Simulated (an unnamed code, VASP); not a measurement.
**Cross-check of CdO (Monteponite) between VASP and the unnamed code**

Aim: how closely do two programs agree when they are given the same cell, functional and k mesh?

Method: plane waves, with VASP 6.6.1 beside it; band structure at HSE06 and band structure at HSE06, spin-orbit coupling, in the unnamed code.

### Step 1. Set-up

It takes space group Fm-3m (No. 225, cubic). The conventional cell has a = 4.699 Å, b = 4.699 Å, c = 4.699 Å, α = 90.00°, β = 90.00°, γ = 90.00°. Nearest to Cd lie 6 O at 2.35 Å. O has 6 Cd at 2.35 Å nearest. Farther neighbours and most contacts between anions are not listed.

Structure file:

```cif
data_structure
_symmetry_space_group_name_H-M 'P 1'
_symmetry_Int_Tables_number 1
_cell_length_a 3.3227
_cell_length_b 3.3227
_cell_length_c 3.3227
_cell_angle_alpha 60.000
_cell_angle_beta 60.000
_cell_angle_gamma 60.000
_cell_volume 25.94
loop_
_atom_site_label
_atom_site_type_symbol
_atom_site_fract_x
_atom_site_fract_y
_atom_site_fract_z
_atom_site_occupancy
Cd1 Cd 0.00000 0.00000 0.00000 1
O2 O 0.50000 0.50000 0.50000 1
```

### Step 2. The unnamed code: band structure, HSE06

The unnamed code runs on its default PAW (the set named soft_2) files.

The same path points are solved in both programs, so levels can be compared one by one.

Input file input.yaml:

```yaml
crystal:
  lattice:
    - [0.0, 2.3495, 2.3495]
    - [2.3495, 0.0, 2.3495]
    - [2.3495, 2.3495, 0.0]
  atoms:
    - { symbol: Cd, position: [0.0, 0.0, 0.0] }
    - { symbol: O, position: [0.5, 0.5, 0.5] }
hamiltonian:
  xc: { exchange: pbe, correlation: pbe, exx: { coeff: 0.25, omega: 0.2 } }
  pseudopotentials: { kind: paw }
kpoints:
  mp_grid: { grid: [5, 5, 5] }
  band_path:
    path:
      - [0.0, 0.0, 0.0]
      - [0.5, 0.0, 0.5]
      - [0.5, 0.2, 0.7]
      - [0.4, 0.35, 0.75]
      - [0.15, 0.15, 0.3]
      - [0.2, 0.2, 0.2]
      - [0.5, 0.5, 0.5]
      - [0.55, 0.4, 0.55]
      - [0.6, 0.25, 0.65]
      - [0.5, 0.25, 0.75]
      - [0.5, 0.5, 0.5]
      - [0.375, 0.375, 0.75]
      - [0.5, 0.0, 0.5]
    npoints: 1
scf:
  occupations: { method: gaussian, width: 0.02 }
  n_extra_bands: 7
output:
  forces: true
  stress: true
  eigenvalues: true
```

The run is started by

```sh
$ dft run input.yaml --threads 4 --pin off --max-ram 9216MiB --backend cpu --events-out ev --progress --plain --runs-dir out
```

Numbers of over 12 decimals in the logs are rounded to 6 here.

The program printed:

```text
Warning: output.stress: scf.convergence.dr2_threshold = 1e-7 eV (the SCF's general default) is looser than the 2e-10 eV advised for a printed stress (1e-10 eV for each atom of the cell: 2). What an SCF threshold leaves in a stress goes as its square root, and in the free energy as the threshold itself, and one threshold admits the most on a small cell: [figures from the program's tests cut] Set scf.convergence.dr2_threshold to 2e-10 eV or tighter. The threshold is an SCF's pass mark: one that does not reach it within its budget of iterations ends unconverged, or closes short of it on a stop that the run arms, and scf.convergence.dr2_threshold's page says what that costs each kind of run
Warning: output.stress: scf.exx.energy_threshold = 1e-6 eV is looser than the 2e-8 eV advised for a stress under a hybrid functional (1e-8 eV for each atom of the cell: 2). Every SCF of the exchange loop can meet its threshold on dr2 while the loop round them stops early: no threshold on dr2 bounds what that leaves in the stress. Set scf.exx.energy_threshold to 2e-8 eV or tighter. The threshold is the loop's pass mark: a loop that does not reach it within its budget of cycles ends unconverged, and scf.exx.energy_threshold's page has the law
scf.n_extra_bands = 7 over 13 filled bands (N_el = 26.0): the run solves 20 bands
Engine: dft, x86_64-unknown-linux-gnu
Pseudopotentials: kind: paw
Pseudopotential: Cd, paw, valence charge 20, recommended cutoff 420 eV (normal), Cd.paw
Pseudopotential: O, paw, valence charge 6, recommended cutoff 420 eV (normal), O.paw
Functional definition: unnamed
  parameter a_1 = 0.25
  parameter omega_1 = 0.2/angstrom
  exchange = pbe_x + (-a_1)*pbe_x_sr(omega_1) + a_1*exact_x_sr(omega_1)
  correlation = pbe_c
Crystal: 2 atoms, lattice volume = 25.939 Å³
Basis set: ecut = 420 eV, 531 PW (Γ), exchange–correlation on 48×48×48 points (8 copies of the dense FFT grid, shifted against one another)
Bands: 20, of which v1, the nominal top of the filled ones, is band 13 counted from 1 (12 counted from 0)
Symmetry: 48 space group operations
Space group: Fm-3m (ITA 225), of the structure as read, at distance tolerance 3.0e-5 Å
k-points: 10 of 125
Non-local potential: Cd, projectors of the file, l = 0: 3, l = 1: 2, l = 2: 2, l = 3: 1
Non-local potential: O, projectors of the file, l = 0: 2, l = 1: 2, l = 2: 1
PAW form: soft (Blöchl's): semilocal exchange-correlation on the pseudo side does not see the compensation charge
PAW frozen core: Cd, regenerated for the run's functional, and the local potential with it (the file was generated under x = pbe(κ = 0.804, μ = 0.219515), c = pbe(β = 0.066725))
PAW frozen core: O, regenerated for the run's functional, and the local potential with it (the file was generated under x = pbe(κ = 0.804, μ = 0.219515), c = pbe(β = 0.066725))
PAW one-centre angular grid: Cd, 590 points (default); XC on 64 Gauss nodes
PAW one-centre angular grid: O, 110 points (default); XC on 96 Gauss nodes
Initial density: superposition of atomic densities (neutral atoms: chi_scale 0, normalization atom), corrected by the library's trained network
Initial wavefunctions: pseudopotential atomic-orbital guess
Functional: x = pbe(κ = 0.804, μ = 0.219515), c = pbe(β = 0.066725), warm-up for x = pbe(κ = 0.804, μ = 0.219515) + 0.25 (exact − pbe) at short range (hse, ω = 0.2 Å⁻¹), c = pbe(β = 0.066725)
SCF iter   1: F=—  HF=-8821.412778 eV  |F-HF|=—  |Δ(HF+E_count)|=         —  Δρ=9.77e-4  dr2=9.15e-5  ethr=1.77e-3  ⟨swp⟩=8.9  Hψ=928  notcnv=0
preconditioner: auto → none  [insulator: Δε(μ)=2.106 eV  Ē_g=20.048 eV  σ=0.020 eV  W_gap=0.95  n_scr=14 (ndim 8)  ℏωp=30.9 eV  f_vac=0.000  D(μ)=2.39/eV (n_scr^D=26)]
SCF iter   2: F=—  HF=-8821.412903 eV  |F-HF|=—  |Δ(HF+E_count)|=   1.25e-4  Δρ=3.53e-4  dr2=1.01e-5  ethr=3.52e-7  ⟨swp⟩=4.4  Hψ=564  notcnv=0  defer=2
SCF iter   3: F=—  HF=-8821.412934 eV  |F-HF|=—  |Δ(HF+E_count)|=   3.12e-5  Δρ=1.56e-4  dr2=1.74e-6  ethr=3.90e-8  ⟨swp⟩=3.1  Hψ=355  notcnv=0  defer=2
iter 4 solved again at ethr=3.14e-11 eV; its pass at ethr=6.69e-9 eV (dr2=8.16e-9 eV) is discarded
SCF iter   4: F=—  HF=-8821.412942 eV  |F-HF|=—  |Δ(HF+E_count)|=   7.62e-6  Δρ=9.45e-6  dr2=8.03e-9  ethr=3.14e-11  ⟨swp⟩=2.6  Hψ=768  notcnv=0  defer=1
SCF iter   5: F=—  HF=-8821.412942 eV  |F-HF|=—  |Δ(HF+E_count)|=   4.46e-9  Δρ=3.53e-6  dr2=1.79e-9  ethr=3.09e-11  ⟨swp⟩=3.1  Hψ=459  notcnv=0  defer=1
SCF iter   6: F=-8821.412942 eV  HF=-8821.412942 eV  |F-HF|=7.82e-11  |Δ(HF+E_count)|=  6.02e-10  Δρ=7.56e-7  dr2=8.37e-11  ethr=6.87e-12  ⟨swp⟩=2.7  Hψ=348  notcnv=0
SCF 1 converged in 6 iterations: F = -8821.412942 eV  dr2 = 8.37e-11
  greatest PAW one-centre occupation: 1.000 electrons in one spin orbital (limit 2), on the Cd atom at site 0 (counted from 0), in its partial waves of l = 1
Initial density: handed on by an earlier stage of this run
Initial wavefunctions: those handed on with the density
Functional: x = pbe(κ = 0.804, μ = 0.219515) + 0.25 (exact − pbe) at short range (hse, ω = 0.2 Å⁻¹), c = pbe(β = 0.066725)
Exchange kernel: α = 0.2500, screened, ω = 0.2000 Å⁻¹, Wigner–Seitz truncation, v(0) = 1109.1497 eV·Å³, q-mesh 5×5×5, nearest image of the exchange supercell L = 16.61 Å, pair-density grid 15×15×15, without the augmentation charges, whose exchange is taken in its separable form by FFT convolution over the k-point mesh (sized by the pseudopotential files, 20×20×20 at the most), smooth part of the exact exchange by density-matrix convolution
Frozen-core exchange: fock
iter 1 solved again at ethr=1.31e-4 eV; its pass at ethr=1.00e-1 eV (dr2=3.40e-2 eV) is discarded
SCF iter   1: F=—  HF=-8824.871420 eV  |F-HF|=—  |Δ(HF+E_count)|=         —  Δρ=1.21e-2  dr2=3.49e-2  ethr=1.31e-4  ⟨swp⟩=3.6  Hψ=873  notcnv=0
preconditioner: auto → none  [insulator: Δε(μ)=0.956 eV  Ē_g=22.658 eV  σ=0.020 eV  W_gap=1.00  n_scr=14 (ndim 8)  ℏωp=30.9 eV  f_vac=0.000  D(μ)=0.00/eV (n_scr^D=0)]
SCF iter   2: F=—  HF=-8824.875438 eV  |F-HF|=—  |Δ(HF+E_count)|=   4.02e-3  Δρ=6.90e-3  dr2=4.80e-3  ethr=1.23e-4  ⟨swp⟩=3.2  Hψ=485  notcnv=0
SCF iter   3: F=—  HF=-8824.874715 eV  |F-HF|=—  |Δ(HF+E_count)|=   7.23e-4  Δρ=2.22e-3  dr2=4.93e-4  ethr=1.80e-5  ⟨swp⟩=2.1  Hψ=399  notcnv=0  defer=1
SCF iter   4: F=—  HF=-8824.874583 eV  |F-HF|=—  |Δ(HF+E_count)|=   1.33e-4  Δρ=4.24e-4  dr2=3.46e-5  ethr=1.88e-6  ⟨swp⟩=3.1  Hψ=458  notcnv=0
SCF iter   5: F=-8824.874568 eV  HF=-8824.874569 eV  |F-HF|=9.16e-7  |Δ(HF+E_count)|=   1.42e-5  Δρ=1.18e-4  dr2=1.23e-6  ethr=1.30e-7  ⟨swp⟩=3.0  Hψ=350  notcnv=0
SCF 2 stopped early in 5 iterations: F = -8824.874568 eV  dr2 = 1.23e-6
  greatest PAW one-centre occupation: 1.001 electrons in one spin orbital (limit 2), on the Cd atom at site 0 (counted from 0), in its partial waves of l = 1
hybrid outer 1: dexx = +1.461e-2 eV, tail = 3.60e-5 eV
Exchange kernel: α = 0.2500, screened, ω = 0.2000 Å⁻¹, Wigner–Seitz truncation, v(0) = 1109.1497 eV·Å³, q-mesh 5×5×5, nearest image of the exchange supercell L = 16.61 Å, pair-density grid 15×15×15, without the augmentation charges, whose exchange is taken in its separable form by FFT convolution over the k-point mesh (sized by the pseudopotential files, 20×20×20 at the most), smooth part of the exact exchange by density-matrix convolution
Frozen-core exchange: fock
SCF iter   1: F=—  HF=-8824.874516 eV  |F-HF|=—  |Δ(HF+E_count)|=         —  Δρ=9.73e-5  dr2=1.21e-6  ethr=6.92e-7  ⟨swp⟩=3.5  Hψ=465  notcnv=0
preconditioner: auto → none  [insulator: Δε(μ)=1.065 eV  Ē_g=22.604 eV  σ=0.020 eV  W_gap=1.00  n_scr=14 (ndim 8)  ℏωp=30.9 eV  f_vac=0.006  D(μ)=0.00/eV (n_scr^D=0)]
SCF iter   2: F=—  HF=-8824.874516 eV  |F-HF|=—  |Δ(HF+E_count)|=   2.60e-7  Δρ=4.13e-5  dr2=1.60e-7  ethr=4.32e-9  ⟨swp⟩=3.7  Hψ=456  notcnv=0
SCF iter   3: F=—  HF=-8824.874516 eV  |F-HF|=—  |Δ(HF+E_count)|=   3.43e-8  Δρ=1.94e-5  dr2=2.96e-8  ethr=5.67e-10  ⟨swp⟩=2.3  Hψ=338  notcnv=0  defer=1
SCF iter   4: F=-8824.874516 eV  HF=-8824.874516 eV  |F-HF|=5.15e-9  |Δ(HF+E_count)|=   1.08e-9  Δρ=5.80e-6  dr2=5.59e-9  ethr=1.14e-10  ⟨swp⟩=3.2  Hψ=431  notcnv=0  defer=2
SCF 3 converged in 4 iterations: F = -8824.874516 eV  dr2 = 5.59e-9
  Residual-converged pass: ⟨swp⟩=2.9  Hψ=354  notcnv=0  max |occ|·‖R‖ = 2.1e-6 eV (tolerance 2.4e-6 eV)  dr2=5.54e-9  dr2_onsite=9.79e-10  max |Δocc| = 2.8e-316
hybrid outer 2: dexx = +4.964e-7 eV, tail = 3.48e-8 eV, Δε = 2.63e-3 eV (about 9.39e-5 eV left of the loop's levels)
NSCF: frozen V_eff on 13 k-points
hybrid SCF converged: 2 outer / 9 inner (+6 warm-up), last move |dexx| = 4.96e-7 eV, tail = 3.48e-8 eV
Stability not checked: this state was not tested for a lower state beside it, because the functional holds exact exchange (a hybrid, or Hartree-Fock), whose exchange loop this test does not read (fock_operator; see scf.lower_state_search)
Free energy (F): -8824.874516 eV
Frozen-core exchange: fock
Harris-Foulkes:  -8824.874516 eV  (|F-HF|=5.15e-9)
Internal energy: -8824.874516 eV  (E = F + TS)
E sigma→0 (E₀):  -8824.874516 eV
Fermi energy:    12.059079 eV
--- Per-component energies (eV) ---
  E_band       = -420.957367
  E_kinetic    = 681.904141
  E_local      = -3039.281069  (includes V_loc(G=0)·N_el)
  E_nonlocal   = 83.677707
  E_hartree    = 1411.258197
  E_xc         = -199.661064
  E_vxc        = -249.734226  (∫ρ·V_xc dr)
  E_exx        = -108.119092  (= α·E_x^exact, valence–valence)
  E_paw        = -4190.426881  (= ΣΔE_a)
  E_vpaw       = -503.809904  (= ΣTr[D̂ρ^β])
  E_aug_tail   = 0.002375  (compensation charges beyond the density's cutoff)
  E_ewald      = -3463.600073
  E_core_change = -0.628759  (= ΣΔE_core)
  E_smearing   = -0.000000  (= −TS)
  E_closure    = 0.000000  (closes the sum)
  Σ components = -8824.874516   (vs F -8824.874516, Δ=0.00e0)
--- Forces (eV/Å), atoms counted from 1 ---
  atom   1  Cd     0.00000000    -0.00000000    -0.00000000
  atom   2  O      0.00000000    -0.00000000    -0.00000000
  max |Σ_I F_I| component: 1.74e-29 eV/Å
--- Stress (GPa, compression-positive) ---
        0.581473      -0.000000       0.000000
        0.000000       0.581473      -0.000000
       -0.000000      -0.000000       0.581473
  P = ⅓ Tr σ = 0.5815 GPa (5.815 kbar)
--- Band table (eV; the first three rows and the last of 10) ---
  k-point 0: bands = [... 9 lower, 4.3583, 10.2663, 10.2663, 10.2663, 12.5912, 27.7486, 30.4536, 30.4536, ... 3 higher]
  k-point 1: bands = [... 9 lower, 4.3302, 8.5021, 10.7647, 10.7647, 14.9881, 24.6596, 28.2151, 28.2151, ... 3 higher]
  k-point 2: bands = [... 9 lower, 4.6037, 7.5877, 11.5259, 11.5259, 17.2611, 21.4375, 25.7194, 25.7194, ... 3 higher]
  k-point 9: bands = [... 9 lower, 4.8170, 8.1102, 8.9289, 10.2849, 19.3389, 21.5840, 22.6885, 25.4036, ... 3 higher]
```

Wall time 9.2 s (4 threads of Intel Xeon Platinum 8488C (Sapphire Rapids), shared host); peak memory 0.68 GiB; 32 s of CPU time.

The column dr2 measures how far the density is from self-consistency, as an energy; F and HF (Harris–Foulkes) agree once it is small.

### Step 3. VASP: band structure, HSE06

The same cell, functional, mesh and smearing now go to VASP, with its own data sets and cutoff.

Lines of VASP's logs that name or quote its potential files are left out.

The run reads the wave functions of an earlier VASP run, which isn't shown here.

Input file INCAR:

```
SYSTEM = CdO
PREC = Accurate
ENCUT = 520
EDIFF = 1E-06
NELM = 100
ISMEAR = 0
SIGMA = 0.02
LREAL = .FALSE.
ALGO = Normal
LHFCALC = .TRUE.
AEXX = 0.25
GGA = PE
HFSCREEN = 0.2
LASPH = .TRUE.
NBANDS = 15
PRECFOCK = Fast
LORBIT = 11
LWAVE = .FALSE.
LCHARG = .FALSE.
KPAR = 4
```

Input file POSCAR:

```
CdO
1.0
    0.0000000000      2.3495000000      2.3495000000
    2.3495000000      0.0000000000      2.3495000000
    2.3495000000      2.3495000000      0.0000000000
Cd O
1 1
Direct
    0.0000000000      0.0000000000      0.0000000000
    0.5000000000      0.5000000000      0.5000000000
```

Input file KPOINTS:

```
Automatic mesh
0
Gamma
5 5 5
0 0 0
```

Input file KPOINTS_OPT:

```
Line mode
6
Line-mode
Reciprocal
  0.00000000   0.00000000   0.00000000 GAMMA
  0.50000000   0.00000000   0.50000000 X

  0.50000000   0.00000000   0.50000000 X
  0.50000000   0.25000000   0.75000000 W

  0.50000000   0.25000000   0.75000000 W
  0.37500000   0.37500000   0.75000000 K

  0.37500000   0.37500000   0.75000000 K
  0.00000000   0.00000000   0.00000000 GAMMA

  0.00000000   0.00000000   0.00000000 GAMMA
  0.50000000   0.50000000   0.50000000 L

  0.50000000   0.50000000   0.50000000 L
  0.62500000   0.25000000   0.62500000 U

  0.62500000   0.25000000   0.62500000 U
  0.50000000   0.25000000   0.75000000 W

  0.50000000   0.25000000   0.75000000 W
  0.50000000   0.50000000   0.50000000 L

  0.50000000   0.50000000   0.50000000 L
  0.37500000   0.37500000   0.75000000 K

  0.62500000   0.25000000   0.62500000 U
  0.50000000   0.00000000   0.50000000 X
```

PAW data sets: Cd and O (PBE family, release 64).

The run is started by

```sh
$ mpirun -np 4 vasp_std
```

The program printed:

```text
[banner, memory and clock lines left out]
running    4 mpi-ranks, on    1 nodes
 distrk:  each k-point on    1 cores,    4 groups
 distr:  one band on    1 cores,    1 groups

 POSCAR found type information on POSCAR CdO
 POSCAR found :  2 types and       2 ions
 LDA part: xc-table for (Slater+PW92), standard interpolation
 found WAVECAR, reading the header
 POSCAR, INCAR and KPOINTS ok, starting setup
 FFT: planning ... GRIDC
 FFT: planning ... GRID_SOFT
 FFT: planning ... GRID
 reading WAVECAR
 the WAVECAR file was read successfully
 initial charge from wavefunction
 entering main loop
       N       E                     dE             d eps       ncg     rms          rms(c)
DAV:   1    -0.100113374541E+02   -0.10011E+02   -0.40742E-01   300   0.665E+00    0.139E+00
DAV:   2    -0.100156057821E+02   -0.42683E-02   -0.32445E-02   328   0.193E+00    0.852E-01
DAV:   3    -0.100133719741E+02    0.22338E-02   -0.42809E-03   356   0.747E-01    0.518E-01
DAV:   4    -0.100129766942E+02    0.39528E-03   -0.48411E-04   335   0.341E-01    0.310E-01
DAV:   5    -0.100128212117E+02    0.15548E-03   -0.15267E-04   300   0.154E-01    0.183E-01
DAV:   6    -0.100127753348E+02    0.45877E-04   -0.22861E-05   300   0.503E-02    0.109E-01
DAV:   7    -0.100127594820E+02    0.15853E-04   -0.57581E-06   307   0.285E-02    0.658E-02
DAV:   8    -0.100127547625E+02    0.47195E-05   -0.25406E-06   300   0.187E-02    0.396E-02
DAV:   9    -0.100127531959E+02    0.15666E-05   -0.79280E-07   150   0.106E-02    0.239E-02
DAV:  10    -0.100127526532E+02    0.54269E-06   -0.29967E-07   150   0.648E-03
   1 F= -.10012753E+02 E0= -.10012753E+02  d E =-.596058E-15
 Start KPOINTS_OPT (optional k-point list driver)
k-point batch [1-10\60]
       N       E                     dE             ncg
DAV:   1     0.464584127250E+03   -0.56346E+04      308
DAV:   2    -0.100869170370E+04   -0.14733E+04      349
DAV:   3    -0.106481303941E+04   -0.56121E+02      349
DAV:   4    -0.106529532412E+04   -0.48228E+00      384
DAV:   5    -0.106529673436E+04   -0.14102E-02      391
DAV:   6    -0.106529673862E+04   -0.42575E-05      368
DAV:   7    -0.106529673865E+04   -0.27126E-07      304
[...]
k-point batch [51-60\60]
       N       E                     dE             ncg
DAV:   1     0.387216421795E+03   -0.76699E+04      308
DAV:   2    -0.101573022401E+04   -0.14029E+04      363
DAV:   3    -0.107246609950E+04   -0.56736E+02      349
DAV:   4    -0.107293403211E+04   -0.46793E+00      391
DAV:   5    -0.107293560310E+04   -0.15710E-02      391
DAV:   6    -0.107293560769E+04   -0.45956E-05      377
DAV:   7    -0.107293560771E+04   -0.18279E-07      297
```

From OUTCAR (step 3):

```text
ion  position               nearest neighbor table
   1  0.000  0.000  0.000-   2 2.35   2 2.35   2 2.35   2 2.35   2 2.35   2 2.35
   2  0.500  0.500  0.500-   1 2.35   1 2.35   1 2.35   1 2.35   1 2.35   1 2.35

  LATTYP: Found a face centered cubic cell.
 ALAT       =     4.6990000000

 Subroutine GETGRP returns: Found 48 space group operations
 (whereof 48 operations were pure point group operations)

The static configuration has the point symmetry O_h .

 Found     10 irreducible k-points:

   k-points           NKPTS =     10   k-points in BZ     NKDIM =    125   number of bands    NBANDS=     15

   dimension x,y,z NGX =    28 NGY =   28 NGZ =   28
   dimension x,y,z NGXF=    56 NGYF=   56 NGZF=   56

   ENCUT  =  520.0 eV  38.22 Ry    6.18 a.u.   6.18  6.18  6.18*2*pi/ulx,y,z

   NELECT =      18.0000    total number of electrons

 k-points in reciprocal lattice and weights: Automatic mesh
   0.00000000  0.00000000  0.00000000       0.008
   0.20000000  0.00000000  0.00000000       0.064
   0.40000000  0.00000000  0.00000000       0.064
   0.20000000  0.20000000  0.00000000       0.048
   0.40000000  0.20000000  0.00000000       0.192
  -0.40000000  0.20000000  0.00000000       0.192
  -0.20000000  0.20000000  0.00000000       0.096
   0.40000000  0.40000000  0.00000000       0.048
  -0.40000000  0.40000000  0.00000000       0.096
  -0.40000000  0.40000000  0.20000000       0.192

  exchange ACFDT corr.  =         0.00000000  see jH, gK, PRB 81, 115126

 average (electrostatic) potential at core
       1 -31.2509       2 -65.6797

 E-fermi :   0.9791

 k-point     1 :       0.0000    0.0000    0.0000
  band No.  band energies     occupation
    ...
      5      -6.2616      2.00000
      6      -6.2616      2.00000
      7      -0.3586      2.00000
      8      -0.3586      2.00000
      9      -0.3586      2.00000
     10       1.9034      0.00000
     11      17.5762      0.00000
     12      19.7909      0.00000
     13      19.7909      0.00000
     14      19.7909      0.00000
    ...

 k-point     2 :       0.2000    0.0000    0.0000
  band No.  band energies     occupation
    ...
      5      -6.2918      2.00000
      6      -6.2918      2.00000
      7      -2.1509      2.00000
      8       0.1278      2.00000
      9       0.1279      2.00000
     10       4.3130      0.00000
     11      14.0930      0.00000
     12      17.6028      0.00000
     13      17.6028      0.00000
     14      19.4618      0.00000
    ...

 k-point     3 :       0.4000    0.0000    0.0000
  band No.  band energies     occupation
    ...
      5      -6.0187      2.00000
      6      -6.0187      2.00000
      7      -3.0767      2.00000
      8       0.8692      2.00000
      9       0.8693      2.00000
     10       6.5985      0.00000
     11      10.7921      0.00000
     12      15.1403      0.00000
     13      15.1404      0.00000
     14      20.3365      0.00000
    ...

  energy-cutoff  :      520.00
  volume of cell :       25.94
      direct lattice vectors                 reciprocal lattice vectors
     0.000000000  2.349500000  2.349500000    -0.212811236  0.212811236  0.212811236
     2.349500000  0.000000000  2.349500000     0.212811236 -0.212811236  0.212811236
     2.349500000  2.349500000  0.000000000     0.212811236  0.212811236 -0.212811236

 POSITION                                       TOTAL-FORCE (eV/Angst)
 -----------------------------------------------------------------------------------
      0.00000      0.00000      0.00000         0.000000     -0.000000      0.000000
      2.34950      2.34950      2.34950        -0.000000      0.000000     -0.000000
 -----------------------------------------------------------------------------------
    total drift:                               -0.000016      0.000025      0.000007

  FREE ENERGIE OF THE ION-ELECTRON SYSTEM (eV)
  ---------------------------------------------------
  free  energy   TOTEN  =       -10.0127526532 eV

  energy  without entropy=      -10.0127526532  energy(sigma->0) =      -10.01275265

 total charge
# of ion       s       p       d       tot
------------------------------------------
    1        0.300   0.250   9.692  10.241
    2        1.569   3.406   0.000   4.975
--------------------------------------------------
tot          1.868   3.656   9.692  15.216

[... 3 further parts left out ...]
```

The k-mesh is coarse for exact exchange; levels may shift by about 0.1 eV on a finer one. Spin-orbit coupling is off here; it would split degenerate levels.

(Continued in part 2 of 2.)

[Lines on the potential files, build, host, timing and source positions are cut from VASP's logs without a mark.]

[Logs are printed without paths, hosts, clocks, repeated set-up lines and the standing remarks that a program may print on its own settings, such as how far it seeks lower states.]

[Hosts, paths, dates, database ids (printed as entryN), source tags and the programs' standing remarks are cut or masked in the printed files.]
